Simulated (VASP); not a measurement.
# Nb2SnC (P6_3/mmc) in VASP: further runs, part 4 of 4

VASP 6.6.1. Earlier steps stand in the parts before.

### Step 6. Single point, PBEsol (volume scaled by 1.10, then relaxed in part)

File INCAR:

```
PREC     = Accurate       # precision mode
ENCUT    = 520            # plane-wave cutoff, eV
EDIFF    = 1E-6           # SCF threshold, eV
ISMEAR   = 0              # smearing method
SIGMA    = 0.1            # smearing width, eV
LREAL    = False          # projectors in reciprocal space
LASPH    = True           # aspherical terms in the spheres
NELM     = 80             # most SCF steps
ALGO     = Normal         # electronic algorithm
ISIF     = 2              # what is computed and relaxed
LWAVE    = False          # write WAVECAR
LCHARG   = False          # write CHGCAR
GGA      = PS             # functional
NBANDS   = 54             # bands
```

File KPOINTS:

```
Automatic mesh
0
Gamma
  12 12 4
```

File POSCAR:

```
Nb2SnC
1.0
    3.3395609505      0.0000000000      0.0000000000
   -1.6697804752      2.8921446206      0.0000000000
    0.0000000000      0.0000000000     14.1664188360
Nb Sn C
4 2 2
Direct
    0.3333333333      0.6666666667      0.0788937259
    0.3333333333      0.6666666667      0.4211062741
    0.6666666667      0.3333333333      0.5788937259
    0.6666666667      0.3333333333      0.9211062741
    0.3333333333      0.6666666667      0.7500000000
    0.6666666667      0.3333333333      0.2500000000
    0.0000000000      0.0000000000      0.0000000000
    0.0000000000      0.0000000000      0.5000000000
```

Potentials or basis: VASP PAW PBE potentials, release 64 (Nb_sv, Sn_d, C).

Launch:

```bash
$ cat potpaw_PBE.64/Nb_sv/POTCAR potpaw_PBE.64/Sn_d/POTCAR potpaw_PBE.64/C/POTCAR > POTCAR
$ mpirun -np 1 vasp_std > vasp.out
```

OUTCAR:

```text
PREC = Accurate
   ENCUT = 520
   EDIFF = 1E-6
   ISMEAR = 0
   LREAL = False
   LASPH = True
   NELM = 80
   ISIF = 2
   GGA = PS

 ion  position               nearest neighbor table
   1  0.333  0.667  0.079-   7 2.23   7 2.23   7 2.23   4 2.95   4 2.95   4 2.95   6 3.10   6 3.10
                             6 3.10
   2  0.333  0.667  0.421-   8 2.23   8 2.23   8 2.23   3 2.95   3 2.95   3 2.95   6 3.10   6 3.10
                             6 3.10
   3  0.667  0.333  0.579-   8 2.23   8 2.23   8 2.23   2 2.95   2 2.95   2 2.95   5 3.10   5 3.10
                             5 3.10
   4  0.667  0.333  0.921-   7 2.23   7 2.23   7 2.23   1 2.95   1 2.95   1 2.95   5 3.10   5 3.10
                             5 3.10
   5  0.333  0.667  0.750-   3 3.10   4 3.10   3 3.10   4 3.10   3 3.10   4 3.10
   6  0.667  0.333  0.250-   1 3.10   2 3.10   1 3.10   2 3.10   1 3.10   2 3.10
   7  0.000  0.000  0.000-   1 2.23   4 2.23   1 2.23   4 2.23   4 2.23   1 2.23
   8  0.000  0.000  0.500-   2 2.23   3 2.23   2 2.23   3 2.23   3 2.23   2 2.23

  LATTYP: Found a hexagonal cell.
 ALAT       =     3.3395609505
 C/A-ratio  =     4.2420003845

[... 202 lines left out ...]
 k-point     1 :       0.0000    0.0000    0.0000
  band No.  band energies     occupation
      1     -44.9862      2.00000
      2     -44.9861      2.00000
      3     -44.8703      2.00000
      4     -44.8702      2.00000
      5     -21.4087      2.00000
      6     -21.4050      2.00000
[... 1357 lines left out ...]
     53      12.9455      0.00000
     54      13.2391      0.00000

 [... further k-points ...]

------------------------ aborting loop because EDIFF is reached ----------------------------------------

  FORCE on cell =-STRESS in cart. coord.  units (eV):
  Direction    XX          YY          ZZ          XY          YZ          ZX
  --------------------------------------------------------------------------------------
  -------------------------------------------------------------------------------------
  Total      -11.3286511    -11.3286511    -11.3275222     -0.0000000     -0.0000000      0.0000000
  in kB     -132.6536870   -132.6536870   -132.6404683     -0.0000000     -0.0000000      0.0000000
  external PRESSURE =    -132.6492808 kB  Pullay stress =       0.0000000 kB

 VOLUME and BASIS-vectors are now :
 -----------------------------------------------------------------------------
  energy-cutoff  :      520.00
  volume of cell :      136.83
      direct lattice vectors                 reciprocal lattice vectors
     3.339560951  0.000000000  0.000000000     0.299440560  0.172882088  0.000000000
    -1.669780475  2.892144621  0.000000000     0.000000000  0.345764175  0.000000000
     0.000000000  0.000000000 14.166418836     0.000000000  0.000000000  0.070589470

 POSITION                                       TOTAL-FORCE (eV/Angst)
 -----------------------------------------------------------------------------------
     -0.00000      1.92810      1.11764        -0.000000      0.000000     -0.010868
     -0.00000      1.92810      5.96557         0.000000      0.000000      0.010868
      1.66978      0.96405      8.20085         0.000000     -0.000000     -0.010868
      1.66978      0.96405     13.04878        -0.000000      0.000000      0.010868
     -0.00000      1.92810     10.62481        -0.000000     -0.000000      0.000000
      1.66978      0.96405      3.54160         0.000000      0.000000      0.000000
      0.00000      0.00000      0.00000         0.000000      0.000000      0.000000
      0.00000      0.00000      7.08321         0.000000      0.000000      0.000000
 -----------------------------------------------------------------------------------
    total drift:                               -0.000000      0.000000     -0.000000

  FREE ENERGIE OF THE ION-ELECTRON SYSTEM (eV)
  ---------------------------------------------------
  free  energy   TOTEN  =       -75.2737149361 eV

  energy  without entropy=      -75.2545479300  energy(sigma->0) =      -75.26413143
```

It took 10 min on 1 thread of Intel Xeon 6975P-C (Granite Rapids), shared host; peak memory 0.49 GiB.

Results:

| Item | Value |
| --- | --- |
| Free energy | -75.2737 eV |
| Pressure | -13.3 GPa |
| Largest force | 0.011 eV/Å |
| Band gap on the k mesh | zero (band 44 reaches 11.21 eV, above the bottom of band 45 at 9.50 eV) |

Forces on the atoms (eV/Å):
```
Nb   0.000  0.000 -0.011
Nb   0.000  0.000  0.011
Nb   0.000  0.000 -0.011
Nb   0.000  0.000  0.011
Sn   0.000  0.000  0.000
Sn   0.000  0.000  0.000
C    0.000  0.000  0.000
C    0.000  0.000  0.000
```

Levels at points of the mesh, in eV from the Fermi level:
| k point | band 41 | band 42 | band 43 | band 44 | band 45 | band 46 | band 47 | band 48 |
| --- | --- | --- | --- | --- | --- | --- | --- | --- |
| (0.00, 0.00, 0.00) | -0.89 | -0.89 | -0.14 | 0.01 | 0.62 | 0.62 | 0.82 | 0.82 |
| (0.50, 0.00, 0.00) | -2.37 | -2.35 | 0.71 | 0.75 | 1.12 | 1.25 | 1.56 | 1.67 |
| (0.00, 0.00, 0.50) | -0.89 | -0.89 | -0.06 | -0.06 | 0.72 | 0.72 | 0.72 | 0.72 |
| (0.50, 0.00, 0.50) | -2.36 | -2.36 | 0.91 | 0.91 | 0.98 | 0.98 | 1.58 | 1.58 |

Caveat: the PAW data sets were made with another functional, which shifts forces and pressure a little; spin-orbit coupling is left out, which moves the levels of the heavy elements.

### Step 7. Overview

```csv
cell,gap on the mesh (eV),pressure (GPa),largest force (eV/Å)
"a = 3.197, b = 3.197, c = 13.635 Å, angles 90.0, 90.0, 120.0°, 8 atoms",none,5.5,0.02
"a = 3.232, b = 3.232, c = 13.748 Å, angles 90.0, 90.0, 120.0°, 8 atoms",none,-0.2,0.01
"a = 3.265, b = 3.265, c = 13.875 Å, angles 90.0, 90.0, 120.0°, 8 atoms",none,-5.0,0.01
"a = 3.298, b = 3.298, c = 14.000 Å, angles 90.0, 90.0, 120.0°, 8 atoms",none,-9.0,0.02
"a = 3.340, b = 3.340, c = 14.166 Å, angles 90.0, 90.0, 120.0°, 8 atoms",none,-13.3,0.01
```

Alike in all rows: task single point; level PBEsol; potentials or basis VASP PAW PBE potentials, release 64 (Nb_sv, Sn_d, C); no spin polarisation; k mesh 12 × 12 × 4; cutoff (eV) 520; smearing gaussian 0.1 eV.

Caveats: the PAW data sets were made with another functional, which shifts forces and pressure a little; spin-orbit coupling is left out, which moves the levels of the heavy elements.

Total energies depend on the potentials used, so only differences within one code and one set of settings carry meaning.
